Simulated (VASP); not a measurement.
# Au (Fm-3m) in VASP: single point with PBEsol

Aim: the single point of Au with PBEsol.

Program: VASP 6.6.1. These are calculated values, not measurements. Logs are shortened: lines on timing, memory, paths and dates and some standing lists are left out, and cuts for length are marked.

### Step 1. The crystal as given

The structure is cubic, space group Fm-3m (No. 225). The conventional cell has a = 4.070 Å, b = 4.070 Å, c = 4.070 Å, α = 90.00°, β = 90.00°, γ = 90.00°. Around Au (site symmetry m-3m) lie 12 Au at 2.88 Å.

### Step 2. Single point, PBEsol

Contents of INCAR:

```
SYSTEM = Au
PREC = Accurate
ENCUT = 520
EDIFF = 1E-6
ISMEAR = -1
SIGMA = 0.1
LREAL = .FALSE.
LASPH = .TRUE.
NELM = 80
ALGO = Normal
ISIF = 2
LWAVE = .FALSE.
LCHARG = .FALSE.
GGA = PS
NBANDS = 18
```

Contents of KPOINTS:

```
regular mesh
0
G
  14 14 10
  0 0 0
```

Contents of POSCAR:

```
Au
1.0
    2.8779245994      0.0000000000      0.0000000000
    0.0000000000      2.8779245994      0.0000000000
    0.0000000000      0.0000000000      4.0700000000
Au
2
Direct
    0.0000000000      0.0000000000      0.0000000000
    0.5000000000      0.5000000000      0.5000000000
```

Potentials or basis: VASP PAW PBE potentials, release 64 (Au).

Command:

```
$ cat potpaw_PBE.64/Au/POTCAR > POTCAR
$ mpirun -np 1 vasp_std > vasp.out
```

OUTCAR:

```text
SYSTEM = Au
   PREC = Accurate
   ENCUT = 520
   EDIFF = 1E-6
   ISMEAR = -1
   LREAL = .FALSE.
   LASPH = .TRUE.
   NELM = 80
   ISIF = 2
   GGA = PS

 ion  position               nearest neighbor table
   1  0.000  0.000  0.000-   2 2.88   2 2.88   2 2.88   2 2.88   2 2.88   2 2.88   2 2.88   2 2.88

   2  0.500  0.500  0.500-   1 2.88   1 2.88   1 2.88   1 2.88   1 2.88   1 2.88   1 2.88   1 2.88

  LATTYP: Found a simple tetragonal cell.
 ALAT       =     2.8779245994
 C/A-ratio  =     1.4142135624

  Lattice vectors:

 A1 = (   2.8779245994,   0.0000000000,   0.0000000000)
 A2 = (   0.0000000000,   2.8779245994,   0.0000000000)
 A3 = (   0.0000000000,   0.0000000000,   4.0700000000)

Analysis of symmetry for initial positions (statically):
=====================================================================
 Subroutine PRICEL returns following result:

  LATTYP: Found a face centered cubic cell.
 ALAT       =     4.0700000000

  Lattice vectors:

 A1 = (  -1.4389622997,  -1.4389622997,  -2.0350000000)
 A2 = (   1.4389622997,  -1.4389622997,  -2.0350000000)
 A3 = (   0.0000000000,  -2.8779245994,   0.0000000000)

   2 primitive cells build up your supercell.

 Routine SETGRP: Setting up the symmetry group for a
 simple tetragonal supercell.

 Subroutine GETGRP returns: Found 16 space group operations
 (whereof 16 operations were pure point group operations)
 out of a pool of 16 trial point group operations.

The static configuration has the point symmetry D_4h.

Analysis of symmetry for dynamics (positions and initial velocities):
=====================================================================
 Subroutine PRICEL returns following result:

  LATTYP: Found a face centered cubic cell.
 ALAT       =     4.0700000000

  Lattice vectors:

 A1 = (  -1.4389622997,  -1.4389622997,  -2.0350000000)
 A2 = (   1.4389622997,  -1.4389622997,  -2.0350000000)
 A3 = (   0.0000000000,  -2.8779245994,   0.0000000000)

   2 primitive cells build up your supercell.

 Routine SETGRP: Setting up the symmetry group for a
 simple tetragonal supercell.

 Subroutine GETGRP returns: Found 16 space group operations
 (whereof 16 operations were pure point group operations)
 out of a pool of 16 trial point group operations.

The dynamic configuration has the point symmetry D_4h.

 Subroutine INISYM returns: Found 16 space group operations
 (whereof 16 operations are pure point group operations),
 and found     2 'primitive' translations

----------------------------------------------------------------------------------------

                                     Primitive cell

  volume of cell :      16.8548

  direct lattice vectors                    reciprocal lattice vectors
    -1.438962300 -1.438962300 -2.035000000    -0.347472620  0.000000000 -0.245700246
     1.438962300 -1.438962300 -2.035000000     0.347472620  0.000000000 -0.245700246
     0.000000000 -2.877924599  0.000000000     0.000000000 -0.347472620  0.245700246

  length of vectors
     2.877924599  2.877924599  2.877924599     0.425565309  0.425565309  0.425565309

  position of ions in fractional coordinates (direct lattice)
     0.000000000  0.000000000  0.000000000

  ion indices of the primitive-cell ions
   primitive index   ion index
                 1           1

----------------------------------------------------------------------------------------

 KPOINTS: regular mesh

Automatic generation of k-mesh.
 Grid dimensions read from file:
 generate k-points for:   14   14   10

 Generating k-lattice:

  Cartesian coordinates                     Fractional coordinates (reciprocal lattice)
     0.024819473  0.000000000  0.000000000     0.071428571  0.000000000  0.000000000
     0.000000000  0.024819473  0.000000000     0.000000000  0.071428571  0.000000000
     0.000000000  0.000000000  0.024570025     0.000000000  0.000000000  0.100000000

  Length of vectors
     0.024819473  0.024819473  0.024570025

  Shift w.r.t. Gamma in fractional coordinates (k-lattice)
     0.000000000  0.000000000  0.000000000

 Subroutine IBZKPT returns following result:
 ===========================================

 Found    216 irreducible k-points:

 Following reciprocal coordinates:
            Coordinates               Weight
  0.000000  0.000000  0.000000      1.000000
  0.071429  0.000000  0.000000      4.000000
  0.142857  0.000000  0.000000      4.000000
  0.214286  0.000000  0.000000      4.000000
  0.285714  0.000000  0.000000      4.000000
  0.357143  0.000000  0.000000      4.000000
[... 16 lines left out ...]
  0.285714  0.214286  0.000000      8.000000
  0.357143  0.214286  0.000000      8.000000
 [... further k-points ...]
   k-points           NKPTS =    216   k-points in BZ     NKDIM =    216   number of bands    NBANDS=     18
   number of dos      NEDOS =    301   number of ions     NIONS =      2
   total plane-waves  NPLWV =  17280
   dimension x,y,z NGX =    24 NGY =   24 NGZ =   30
   dimension x,y,z NGXF=    48 NGYF=   48 NGZF=   60
   ions per type =               2
   NGX,Y,Z   is equivalent  to a cutoff of  13.86, 13.86, 12.25 a.u.
   NGXF,Y,Z  is equivalent  to a cutoff of  27.73, 27.73, 24.51 a.u.
 SYSTEM =  Au
   PREC   = accura    normal or accurate (medium, high low for compatibility)
   ISTART =      0    job   : 0-new  1-cont  2-samecut
   ICHARG =      2    charge: 1-file 2-atom 10-const
   ISPIN  =      1    spin polarized calculation?
   LNONCOLLINEAR =      F non collinear calculations
   LSORBIT =      F    spin-orbit coupling
   LASPH  =      T    aspherical Exc in radial PAW
   ENCUT  =  520.0 eV  38.22 Ry    6.18 a.u.   5.35  5.35  7.57*2*pi/ulx,y,z
   NELM   =     80;   NELMIN=  2; NELMDL= -5     # of ELM steps
   EDIFF  = 0.1E-05   stopping-criterion for ELM
   LREAL  =      F    real-space projection
   EDIFFG = 0.1E-04   stopping-criterion for IOM
   NSW    =      0    number of steps for IOM
   IBRION =     -1    ionic relax: 0-MD 1-quasi-New 2-CG
   NFREE  =      0    steps in history (QN), initial steepest desc. (CG)
   ISIF   =      2    stress and relaxation
   ISYM   =      2    0-nonsym 1-usesym 2-fastsym
   POTIM  = 0.5000    time-step for ionic-motion
   TEBEG  =    0.0;   TEEND  =   0.0 temperature during run
   PSTRESS=    0.0 pullay stress
   NELECT =      22.0000    total number of electrons
   NUPDOWN=      -1.0000    fix difference up-down
   EMIN   =  10.00;   EMAX   =-10.00  energy-range for DOS
   EFERMI =   0.00;   METHOD = LEGACY
   ISMEAR =    -1;   SIGMA  =   0.10  broadening in eV -4-tet -1-fermi 0-gaus
   EFERMI_NEDOS =   21; number of points for ismear=-14 and -15
   IALGO  =     38    algorithm
   IMIX   =      4    mixing-type and parameters
     AMIX     =   0.40;   BMIX     =  1.00
     AMIX_MAG =   1.60;   BMIX_MAG =  1.00
  volume/ion in A,a.u.               =      16.85       113.74
  Fermi-wavevector in a.u.,A,eV,Ry     =   1.420032  2.683470 27.436005  2.016489
  Thomas-Fermi vector in A             =   2.540990
   LORBIT       =      0    0 simple, 1 ext, 2 COOP (PROOUT), +10 PAW based schemes
   GGA     = PS    functional components
   LHFCALC =     F    Hartree Fock is set to
   AEXX    =    0.0000 exact exchange contribution
   IVDW    =     0    specifies the selected vdW correction
   LEPSILON=     F    determine dielectric tensor
   LRPA    =     F    only Hartree local field effects (RPA)
 non-spin polarized calculation
  energy-cutoff  :      520.00
  volume of cell :       33.71
 maximum number of plane-waves:       928
 NGX is ok and might be reduce to    24
   NGX = 11   NGY = 11   NGZ = 15

 number of electron      21.9999999 magnetization

 Free energy of the ion-electron system (eV)
  ---------------------------------------------------
  ext. energy  EPLUGINS =         0.00000000
  ---------------------------------------------------
  free energy    TOTEN  =        -7.85516768 eV

  energy without entropy =       -7.83701451  energy(sigma->0) =       -7.84609110

 E-fermi :   9.4773     XC(G=0): -12.9504

 val. band max:        9.4645061334   @ k =   0.4286   0.0000   0.4000
 cond. band min:       9.4886861342   @ k =   0.5000   0.2143   0.0000
 fundamental gap:      0.0241800008
 Fermi energy:         9.4773445517

 k-point     1 :       0.0000    0.0000    0.0000
  band No.  band energies     occupation
      1      -0.5754      2.00000
      2       2.2862      2.00000
      3       2.6150      2.00000
      4       4.7226      2.00000
      5       4.7226      2.00000
      6       4.7244      2.00000
[... 10 lines left out ...]
     17      26.7486      0.00000
     18      28.0067      0.00000

 k-point     2 :       0.0714    0.0000    0.0000
  band No.  band energies     occupation
      1      -0.4551      2.00000
      2       2.3642      2.00000
      3       2.6846      2.00000
      4       4.6760      2.00000
      5       4.7603      2.00000
      6       4.7774      2.00000
[... 10 lines left out ...]
     17      27.1721      0.00000
     18      27.3140      0.00000

 k-point     3 :       0.1429    0.0000    0.0000
  band No.  band energies     occupation
      1      -0.1033      2.00000
      2       2.5534      2.00000
      3       2.9167      2.00000
      4       4.5499      2.00000
      5       4.8718      2.00000
      6       4.9122      2.00000
[... 10 lines left out ...]
     17      25.9090      0.00000
     18      27.5960      0.00000

 k-point     4 :       0.2143    0.0000    0.0000
  band No.  band energies     occupation
      1       0.4527      2.00000
      2       2.7846      2.00000
      3       3.3126      2.00000
      4       4.3811      2.00000
      5       5.0460      2.00000
      6       5.0522      2.00000
[... 10 lines left out ...]
     17      24.7402      0.00000
     18      27.3463      0.00000

 k-point     5 :       0.2857    0.0000    0.0000
  band No.  band energies     occupation
      1       1.1641      2.00000
      2       3.0401      2.00000
      3       3.7676      2.00000
      4       4.2164      2.00000
      5       5.0645      2.00000
      6       5.2683      2.00000
[... 10 lines left out ...]
     17      24.2526      0.00000
     18      26.8390      0.00000

 k-point     6 :       0.3571    0.0000    0.0000
  band No.  band energies     occupation
      1       1.9544      2.00000
      2       3.2908      2.00000
      3       4.1016      2.00000
      4       4.1368      2.00000
      5       4.7555      2.00000
      6       4.9403      2.00000
[... 10 lines left out ...]
     17      24.3515      0.00000
     18      26.3418      0.00000

 k-point     7 :       0.4286    0.0000    0.0000
  band No.  band energies     occupation
      1       2.7085      2.00000
      2       3.4343      2.00000
      3       4.0747      2.00000
      4       4.3436      2.00000
      5       4.3877      2.00000
      6       4.7296      2.00000
[... 10 lines left out ...]
     17      26.0176      0.00000
     18      26.0630      0.00000

 k-point     8 :       0.5000    0.0000    0.0000
  band No.  band energies     occupation
      1       3.2594      2.00000
      2       3.2594      2.00000
      3       4.1639      2.00000
      4       4.1639      2.00000
      5       4.5084      2.00000
      6       4.5084      2.00000
[... 10 lines left out ...]
     17      25.9901      0.00000
     18      25.9901      0.00000
[... 229 lines left out ...]
     17      22.9440      0.00000
     18      25.6966      0.00000

 k-point    20 :       0.4286    0.1429    0.0000
  band No.  band energies     occupation
      1       2.9105      2.00000
      2       3.6843      2.00000
      3       3.7789      2.00000
      4       3.9380      2.00000
      5       4.0056      2.00000
      6       4.5617      2.00000
[... 10 lines left out ...]
     17      22.4708      0.00000
     18      24.5372      0.00000

 k-point    21 :       0.5000    0.1429    0.0000
  band No.  band energies     occupation
      1       3.4405      2.00000
      2       3.4405      2.00000
      3       3.7491      2.00000
      4       3.7491      2.00000
      5       4.2718      2.00000
      6       4.2718      2.00000
[... 10 lines left out ...]
     17      23.4912      0.00000
     18      23.4912      0.00000

 k-point    22 :       0.2143    0.2143    0.0000
  band No.  band energies     occupation
      1       1.3683      2.00000
      2       3.3280      2.00000
      3       3.8061      2.00000
      4       3.8101      2.00000
      5       4.7147      2.00000
      6       5.4493      2.00000
[... 10 lines left out ...]
     17      25.3605      0.00000
     18      25.6745      0.00000

 k-point    23 :       0.2857    0.2143    0.0000
  band No.  band energies     occupation
      1       1.9250      2.00000
      2       3.4405      2.00000
      3       3.5886      2.00000
      4       4.1979      2.00000
      5       4.2357      2.00000
      6       5.2853      2.00000
[... 10 lines left out ...]
     17      24.1010      0.00000
     18      25.6351      0.00000

 k-point    24 :       0.3571    0.2143    0.0000
  band No.  band energies     occupation
      1       2.4492      2.00000
      2       3.4324      2.00000
      3       3.4571      2.00000
      4       3.8446      2.00000
      5       4.4726      2.00000
      6       5.1247      2.00000
[... 10 lines left out ...]
     17      22.6740      0.00000
     18      24.3530      0.00000

 [... further k-points ...]
[... 5 lines left out ...]
  --------------------------------------------------------------------------------------
  -------------------------------------------------------------------------------------
  Total        0.3301341      0.3301341      0.2351183      0.0000000      0.0000000      0.0000000
  in kB       15.6908941     15.6908941     11.1749040      0.0000000      0.0000000      0.0000000
  external PRESSURE =      14.1855640 kB  Pullay stress =       0.0000000 kB

 VOLUME and BASIS-vectors are now :
 -----------------------------------------------------------------------------
  energy-cutoff  :      520.00
  volume of cell :       33.71
      direct lattice vectors                 reciprocal lattice vectors
     2.877924599  0.000000000  0.000000000     0.347472620  0.000000000  0.000000000
     0.000000000  2.877924599  0.000000000     0.000000000  0.347472620  0.000000000
     0.000000000  0.000000000  4.070000000     0.000000000  0.000000000  0.245700246

 POSITION                                       TOTAL-FORCE (eV/Angst)
 -----------------------------------------------------------------------------------
      0.00000      0.00000      0.00000         0.000000      0.000000      0.000000
      1.43896      1.43896      2.03500        -0.000000     -0.000000     -0.000000
 -----------------------------------------------------------------------------------
    total drift:                                0.000000      0.000000     -0.000000

  FREE ENERGIE OF THE ION-ELECTRON SYSTEM (eV)
  ---------------------------------------------------
  free  energy   TOTEN  =        -7.8551676795 eV

  energy  without entropy=       -7.8370145133  energy(sigma->0) =       -7.84609110
```

Wall time 30 s (1 thread of Intel Xeon 6975P-C (Granite Rapids), shared host); peak memory 0.23 GiB.

What came out:

```yaml
Free_energy: -7.8552 eV
Pressure: 1.4 GPa
Band_gap_on_the_k_mesh: none (metal or under the smearing width)
```

Caveat: the PAW data sets were made with another functional, which shifts forces and pressure a little; the run breaks the cell's symmetry a little. Spin-orbit coupling is left out, which matters for the levels of Au.
